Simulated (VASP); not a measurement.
# Al2CdS4 (P1) in VASP: single point with PBE0

Aim: the single point of Al2CdS4 with PBE0.

All numbers are computed with VASP 6.6.1; they aren't measurements. Logs are shortened: lines on timing, memory, paths and dates and some standing lists are left out, and cuts for length are marked.

**1. The cell of the first run**

The typed cell holds 56 atoms: a = 10.924 Å, b = 10.917 Å, c = 10.106 Å, α = 89.98°, β = 90.02°, γ = 90.01°.

**2. Single point, PBE0**

Contents of POSCAR:

```
Al2CdS4
1.0
   10.9235983936     -0.0007217859     -0.0021170354
   -0.0007217859     10.9171261262      0.0014900320
   -0.0019633182      0.0013818413     10.1056646238
Al Cd S
16 8 32
Direct
   -0.0000215213      0.2499510822      0.2490237795
    0.2498735043      1.0002841519      0.7489102936
    0.0001723001      0.0003157763      0.9988191114
    0.2499043830      0.2500674747      0.4985173226
    1.0001710383      0.7502765477      0.2488356661
    0.2495282881      0.4997809999      0.7489565945
   -0.0001048914      0.5001792153     -0.0008234165
    0.2499142456      0.7501676449      0.4995740178
    0.5003665534      0.2501624630      0.2488421968
    0.7501927148      0.9995899511      0.7489317937
    0.4999422286      0.0000205916     -0.0010493344
    0.7501740345      0.2499573601      0.4992422941
    0.4995373859      0.7498692339      0.2489168281
    0.7502408187      0.5003843598      0.7487573950
    0.5000144179      0.5002086577     -0.0014432729
    0.7500236388      0.7502902629      0.4983499326
    0.2500103840      0.2501617563      0.9994032880
    0.9998978137      0.9997387412      0.4989400599
    0.2499270140      0.7499259714     -0.0015684128
    0.9998287958      0.5001907077      0.4983550327
    0.7500841830      0.2503202844     -0.0015126344
    0.4996941316      0.0001960450      0.4987346450
    0.7500014071      0.7505540141     -0.0003090353
    0.4998660556      0.5000360886      0.4992169773
    0.1146262550      0.1156622861      0.1352825579
    0.3858413391      0.3845770123      0.1350449523
    0.1154515731      0.3854626013      0.8631272902
    0.3840815363      0.1146297349      0.8630025053
    0.3641436111      0.3657385604      0.6349071894
    0.1354855812      0.1344152240      0.6346534901
    0.3657431920      0.1357532945      0.3623197445
    0.1343282353      0.3646949353      0.3624659852
    0.1145843773      0.6158712607      0.1349664677
    0.3852481202      0.8842223509      0.1348685154
    0.1155301606      0.8857343023      0.8625127373
    0.3841319034      0.6145025519      0.8622213626
    0.3645279129      0.8659052905      0.6354678874
    0.1350838846      0.6342485116      0.6352853155
    0.3653677880      0.6355942900      0.3633407160
    0.1344697487      0.8645017554      0.3630117025
    0.6146140088      0.1159908491      0.1346871784
    0.8855105129      0.3842306654      0.1351225332
    0.6157391682      0.3858946761      0.8623603726
    0.8842626316      0.1145204278      0.8625881228
    0.8646416616      0.3660535697      0.6349912763
    0.6358454015      0.1339684311      0.6350538175
    0.8656642579      0.1356324716      0.3631034178
    0.6344070809      0.3646197225      0.3631283864
    0.6142054092      0.6158506438      0.1350462070
    0.8858536075      0.8848339692      0.1353383289
    0.6156402959      0.8855270324      0.8629404908
    0.8840351481      0.6147984642      0.8633328384
    0.8646181753      0.8652231627      0.6350018900
    0.6357816965      0.6344538473      0.6346695571
    0.8656262203      0.6357100704      0.3620869514
    0.6338499143      0.8645894461      0.3624833777
```

Contents of INCAR.step1:

```
SYSTEM = Al2CdS4
ALGO = Normal ; EDIFF = 1E-5
ENCUT = 520 ; GGA = PE
ISIF = 2 ; ISMEAR = 0
LASPH = .TRUE. ; LCHARG = .FALSE.
LREAL = Auto ; LUSENCCL = .FALSE.
LWAVE = .TRUE. ; NBANDS = 202
NELM = 80 ; PREC = Accurate
SIGMA = 0.025
```

Contents of INCAR.step2:

```
SYSTEM = Al2CdS4
AEXX = 0.25 ; ALGO = Normal
EDIFF = 1E-6 ; ENCUT = 520
GGA = PE ; ISIF = 2
ISMEAR = 0 ; ISTART = 1
LASPH = .TRUE. ; LCHARG = .FALSE.
LHFCALC = .TRUE. ; LREAL = Auto
LUSENCCL = .FALSE. ; LWAVE = .FALSE.
NBANDS = 202 ; NELM = 80
PREC = Accurate ; PRECFOCK = Fast
SIGMA = 0.025
```

Contents of KPOINTS:

```
k-points
0
G
  1 1 1
  0 0 0
```

Potentials or basis: VASP PAW PBE potentials, release 64 (Al, Cd, S).

The run is started by

```console
$ cat potpaw_PBE.64/Al/POTCAR potpaw_PBE.64/Cd/POTCAR potpaw_PBE.64/S/POTCAR > POTCAR
$ cp INCAR.step1 INCAR
$ mpirun -np 1 vasp_gam > vasp.out
$ cp INCAR.step2 INCAR
$ mpirun -np 1 vasp_gam > vasp.out
```

OUTCAR:

```text
SYSTEM = Al2CdS4
   AEXX = 0.25
   EDIFF = 1E-6
   ENCUT = 520
   GGA = PE
   ISIF = 2
   ISMEAR = 0
   ISTART = 1
   LASPH = .TRUE.
   LHFCALC = .TRUE.
   LREAL = Auto
   NELM = 80
   PREC = Accurate
   PRECFOCK = Fast

 ion  position               nearest neighbor table
   1  1.000  0.250  0.249-  42 2.24  32 2.24  47 2.24  25 2.25
   2  0.250  0.000  0.749-  35 2.24  28 2.24  30 2.24  37 2.24
   3  0.000  0.000  0.999-  25 2.25  44 2.25  50 2.25  35 2.25
   4  0.250  0.250  0.499-  32 2.25  30 2.25  29 2.25  31 2.25
   5  0.000  0.750  0.249-  50 2.24  55 2.24  40 2.24  33 2.25
   6  0.250  0.500  0.749-  27 2.24  38 2.24  36 2.24  29 2.24
[... 16 lines left out ...]
  23  0.750  0.751  1.000-  50 2.50  51 2.50  49 2.50  52 2.50
  24  0.500  0.500  0.499-  29 2.50  54 2.50  39 2.50  48 2.50
  25  0.115  0.116  0.135-   1 2.25   3 2.25  17 2.50
  26  0.386  0.385  0.135-   9 2.24  15 2.25  17 2.50
  27  0.115  0.385  0.863-   6 2.24   7 2.25  17 2.50
  28  0.384  0.115  0.863-   2 2.24  11 2.25  17 2.50
  29  0.364  0.366  0.635-   6 2.24   4 2.25  24 2.50
  30  0.135  0.134  0.635-   2 2.24   4 2.25  18 2.50
[... 24 lines left out ...]
  55  0.866  0.636  0.362-   5 2.24  16 2.25  20 2.50
  56  0.634  0.865  0.362-  13 2.24  16 2.25  22 2.50

  LATTYP: Found a triclinic cell.
 ALAT       =    10.1056649090
 B/A-ratio  =     1.4722731589
 C/A-ratio  =     1.0802976697
 COS(alpha) =     0.0000885156
 COS(beta)  =     0.0002732378
 COS(gamma) =     0.6789368472

  Lattice vectors:

 A1 = (  -0.0019633182,   0.0013818413,  10.1056646238)
 A2 = (  10.9216350754,   0.0006600554,  10.1035475884)
 A3 = (  -0.0007217859,  10.9171261262,   0.0014900320)

Analysis of symmetry for initial positions (statically):
=====================================================================
 Subroutine PRICEL returns:
 Original cell was already a primitive cell.

 Routine SETGRP: Setting up the symmetry group for a
 triclinic supercell.

 Subroutine GETGRP returns: Found  1 space group operations
 (whereof  1 operations were pure point group operations)
 out of a pool of  2 trial point group operations.

The static configuration has the point symmetry C_1 .

Analysis of symmetry for dynamics (positions and initial velocities):
=====================================================================
 Subroutine PRICEL returns:
 Original cell was already a primitive cell.

 Routine SETGRP: Setting up the symmetry group for a
 triclinic supercell.

 Subroutine GETGRP returns: Found  1 space group operations
 (whereof  1 operations were pure point group operations)
 out of a pool of  2 trial point group operations.

The dynamic configuration has the point symmetry C_1 .

 Subroutine INISYM returns: Found  1 space group operations
 (whereof  1 operations are pure point group operations),
 and found     1 'primitive' translations

----------------------------------------------------------------------------------------

                                     Primitive cell

  volume of cell :    1205.1439

  direct lattice vectors                    reciprocal lattice vectors
    10.923598394 -0.000721786 -0.002117035     0.091544929  0.000006050  0.000017784
    -0.000721786 10.917126126  0.001490032     0.000006050  0.091599200 -0.000012524
    -0.001963318  0.001381841 10.105664624     0.000019177 -0.000013505  0.098954408

  length of vectors
    10.923598623 10.917126252 10.105664909     0.091544931  0.091599201  0.098954410

  position of ions in fractional coordinates (direct lattice)
     0.999978479  0.249951082  0.249023779
     0.249873504  0.000284152  0.748910294
     0.000172300  0.000315776  0.998819111
     0.249904383  0.250067475  0.498517323
     0.000171038  0.750276548  0.248835666
     0.249528288  0.499781000  0.748956595
[... 48 lines left out ...]
     0.865626220  0.635710070  0.362086951
     0.633849914  0.864589446  0.362483378

  ion indices of the primitive-cell ions
   primitive index   ion index
                 1           1
                 2           2
                 3           3
                 4           4
                 5           5
                 6           6
[... 48 lines left out ...]
                55          55
                56          56

----------------------------------------------------------------------------------------

 KPOINTS: k-points

Automatic generation of k-mesh.
 Grid dimensions read from file:
 generate k-points for:    1    1    1

 Generating k-lattice:

  Cartesian coordinates                     Fractional coordinates (reciprocal lattice)
     0.091544929  0.000006050  0.000017784     1.000000000  0.000000000  0.000000000
     0.000006050  0.091599200 -0.000012524    -0.000000000  1.000000000  0.000000000
     0.000019177 -0.000013505  0.098954408    -0.000000000  0.000000000  1.000000000

  Length of vectors
     0.091544931  0.091599201  0.098954410

  Shift w.r.t. Gamma in fractional coordinates (k-lattice)
     0.000000000  0.000000000  0.000000000

 Subroutine IBZKPT returns following result:
 ===========================================

 Found      1 irreducible k-points:

 Following reciprocal coordinates:
            Coordinates               Weight
  0.000000  0.000000  0.000000      1.000000
   k-points           NKPTS =      1   k-points in BZ     NKDIM =      1   number of bands    NBANDS=    202
   number of dos      NEDOS =    301   number of ions     NIONS =     56
   total plane-waves  NPLWV = 564480
   dimension x,y,z NGX =    84 NGY =   84 NGZ =   80
   dimension x,y,z NGXF=   168 NGYF=  168 NGZF=  160
   ions per type =              16   8  32
   NGX,Y,Z   is equivalent  to a cutoff of  12.78, 12.79, 13.16 a.u.
   NGXF,Y,Z  is equivalent  to a cutoff of  25.57, 25.58, 26.32 a.u.
 SYSTEM =  Al2CdS4
   PREC   = accura    normal or accurate (medium, high low for compatibility)
   ISTART =      1    job   : 0-new  1-cont  2-samecut
   ICHARG =      0    charge: 1-file 2-atom 10-const
   ISPIN  =      1    spin polarized calculation?
   LNONCOLLINEAR =      F non collinear calculations
   LSORBIT =      F    spin-orbit coupling
   LASPH  =      T    aspherical Exc in radial PAW
   ENCUT  =  520.0 eV  38.22 Ry    6.18 a.u.  20.31 20.30 18.79*2*pi/ulx,y,z
   NELM   =     80;   NELMIN=  2; NELMDL=  0     # of ELM steps
   EDIFF  = 0.1E-05   stopping-criterion for ELM
   LREAL  =      T    real-space projection
   EDIFFG = 0.1E-04   stopping-criterion for IOM
   NSW    =      0    number of steps for IOM
   IBRION =     -1    ionic relax: 0-MD 1-quasi-New 2-CG
   NFREE  =      0    steps in history (QN), initial steepest desc. (CG)
   ISIF   =      2    stress and relaxation
   ISYM   =      3    0-nonsym 1-usesym 2-fastsym
   POTIM  = 0.5000    time-step for ionic-motion
   TEBEG  =    0.0;   TEEND  =   0.0 temperature during run
   PSTRESS=    0.0 pullay stress
   NELECT =     336.0000    total number of electrons
   NUPDOWN=      -1.0000    fix difference up-down
   EMIN   =  10.00;   EMAX   =-10.00  energy-range for DOS
   EFERMI =   0.00;   METHOD = LEGACY
   ISMEAR =     0;   SIGMA  =   0.03  broadening in eV -4-tet -1-fermi 0-gaus
   EFERMI_NEDOS =   21; number of points for ismear=-14 and -15
   IALGO  =     38    algorithm
   IMIX   =      1    mixing-type and parameters
     AMIX     =   0.40;   BMIX     =  1.00
     AMIX_MAG =   1.60;   BMIX_MAG =  1.00
  volume/ion in A,a.u.               =      21.52       145.23
  Fermi-wavevector in a.u.,A,eV,Ry     =   1.069486  2.021035 15.562337  1.143800
  Thomas-Fermi vector in A             =   2.205166
   LORBIT       =      0    0 simple, 1 ext, 2 COOP (PROOUT), +10 PAW based schemes
   GGA     = PE    functional components
   LHFCALC =     T    Hartree Fock is set to
   PRECFOCK=fast      Normal, Fast or Accurate (Low or Medium for compatibility)
   ENCUT4O =  -1.0   cutoff for four orbital integrals eV
   NKREDX  =     1    reduce k-point grid by
   NKREDY  =     1    reduce k-point grid by
   NKREDZ  =     1    reduce k-point grid by
   AEXX    =    0.2500 exact exchange contribution
   HFSCREEN=    0.0000 screening length (either q_TF or 0.3 A-1)
   HFSCREENC=   0.0000 screening length for correlation (either q_TF or 0.3 A-1)
   ENCUTFOCK=  -1.0 apply spherical cutoff to Coloumb kernel
   IVDW    =     0    specifies the selected vdW correction
   LEPSILON=     F    determine dielectric tensor
   LRPA    =     F    only Hartree local field effects (RPA)
 non-spin polarized calculation
 Gauss-broadening in eV      SIGMA  =   0.03
  energy-cutoff  :      520.00
  volume of cell :     1205.14
 maximum number of plane-waves:     16257
 NGX is ok and might be reduce to    84
  NGX = 42; NGY = 42; NGZ = 40

 number of electron     336.0000000 magnetization

 Free energy of the ion-electron system (eV)
  ---------------------------------------------------
  ext. energy  EPLUGINS =         0.00000000
  ---------------------------------------------------
  free energy    TOTEN  =      -324.34043838 eV

  energy without entropy =     -324.34043838  energy(sigma->0) =     -324.34043838

 E-fermi :   1.5866     XC(G=0):  -7.2634

 val. band max:        1.4373379491   @ k =   0.0000   0.0000   0.0000
 cond. band min:       6.4916422678   @ k =   0.0000   0.0000   0.0000
 fundamental gap:      5.0543043187
 Fermi energy:         1.5865993322

 k-point     1 :       0.0000    0.0000    0.0000
  band No.  band energies     occupation
      1     -12.5420      2.00000
      2     -11.9852      2.00000
      3     -11.9848      2.00000
      4     -11.9835      2.00000
      5     -11.9830      2.00000
      6     -11.8750      2.00000
[... 172 lines left out ...]
    179       8.0818      0.00000
    180       8.0832      0.00000
 [bands above 180 left out]

------------------------ aborting loop because EDIFF is reached ----------------------------------------

  FORCE on cell =-STRESS in cart. coord.  units (eV):
  Direction    XX          YY          ZZ          XY          YZ          ZX
  --------------------------------------------------------------------------------------
  -------------------------------------------------------------------------------------
  Total       21.0187617     21.2052992     19.1993573      0.0863715     -0.1340002      0.1422015
  in kB       27.9433713     28.1913633     25.5245660      0.1148265     -0.1781464      0.1890496
  external PRESSURE =      27.2197669 kB  Pullay stress =       0.0000000 kB

 VOLUME and BASIS-vectors are now :
 -----------------------------------------------------------------------------
  energy-cutoff  :      520.00
  volume of cell :     1205.14
      direct lattice vectors                 reciprocal lattice vectors
    10.923598394 -0.000721786 -0.002117035     0.091544929  0.000006050  0.000017784
    -0.000721786 10.917126126  0.001490032     0.000006050  0.091599200 -0.000012524
    -0.001963318  0.001381841 10.105664624     0.000019177 -0.000013505  0.098954408

 POSITION                                       TOTAL-FORCE (eV/Angst)
 -----------------------------------------------------------------------------------
     10.92269      2.72837      2.51481         0.001119     -0.004338     -0.003252
      2.72805      0.00396      7.56771         0.004733      0.002016     -0.000677
     -0.00008      0.00483     10.09373        -0.000413     -0.005299     -0.002752
      2.72870      2.73053      5.03769         0.009755      0.001103      0.000619
      0.00084      8.19121      2.51577         0.016273     -0.012530     -0.000391
      2.72392      5.45703      7.56892         0.012068      0.004375     -0.004742
[... 48 lines left out ...]
      9.45458      6.94000      3.65824        -0.113148      0.191690     -0.056071
      6.92259      9.43888      3.66308         0.112990     -0.180818     -0.062850
 -----------------------------------------------------------------------------------
    total drift:                               -0.002437     -0.004329     -0.013377

  FREE ENERGIE OF THE ION-ELECTRON SYSTEM (eV)
  ---------------------------------------------------
  free  energy   TOTEN  =      -324.3404383762 eV

  energy  without entropy=     -324.3404383762  energy(sigma->0) =     -324.34043838
```

Wall time 2.4 min (1 × NVIDIA H100 80GB with 1 thread of Intel Xeon Platinum 8481C at 2.70GHz (Sapphire Rapids), shared host); peak memory 1.7 GiB.

What came out:

* Free energy: -324.3404 eV
* Pressure: 2.7 GPa
* Largest force: 0.233 eV/Å
* Band gap on the k mesh: 5.05 eV

Forces on the atoms (eV/Å):
```
Al   0.001 -0.004 -0.003
Al   0.005  0.002 -0.001
Al   0.000 -0.005 -0.003
Al   0.010  0.001  0.001
Al   0.016 -0.013  0.000
Al   0.012  0.004 -0.005
Al   0.001 -0.006 -0.011
Al  -0.003 -0.014 -0.011
Al  -0.001  0.010 -0.001
Al  -0.003  0.002 -0.002
Al  -0.004  0.006 -0.002
Al  -0.012  0.020 -0.009
Al  -0.004 -0.002  0.006
Al  -0.007 -0.002  0.005
Al  -0.002  0.002 -0.005
Al  -0.007 -0.022 -0.002
Cd   0.005  0.004 -0.005
Cd   0.002  0.005  0.001
Cd   0.001  0.004 -0.005
Cd   0.006  0.002  0.002
Cd  -0.005 -0.001 -0.004
Cd   0.006 -0.002  0.006
Cd   0.000 -0.009 -0.004
Cd   0.006 -0.003 -0.005
S   -0.196 -0.103  0.072
S    0.182  0.105  0.065
S   -0.106  0.182 -0.066
S    0.109 -0.181 -0.069
S   -0.189 -0.112  0.077
S    0.184  0.103  0.074
S   -0.109  0.183 -0.059
S    0.100 -0.184 -0.070
S   -0.188 -0.099  0.080
S    0.190  0.113  0.068
S   -0.108  0.185 -0.059
S    0.108 -0.192 -0.057
S   -0.184 -0.102  0.064
S    0.188  0.115  0.059
S   -0.097  0.190 -0.079
S    0.102 -0.180 -0.068
S   -0.188 -0.114  0.076
S    0.182  0.108  0.069
S   -0.104  0.179 -0.064
S    0.111 -0.187 -0.066
S   -0.182 -0.112  0.077
S    0.170  0.105  0.069
S   -0.093  0.179 -0.083
S    0.102 -0.193 -0.065
S   -0.186 -0.108  0.069
S    0.174  0.108  0.060
S   -0.098  0.180 -0.072
S    0.111 -0.183 -0.067
S   -0.188 -0.091  0.075
S    0.183  0.117  0.065
S   -0.113  0.192 -0.056
S    0.113 -0.181 -0.063
```

Caveat: the k points lie up to 0.62 Å⁻¹ apart; the PAW data sets were made with another functional, which shifts forces and pressure a little.
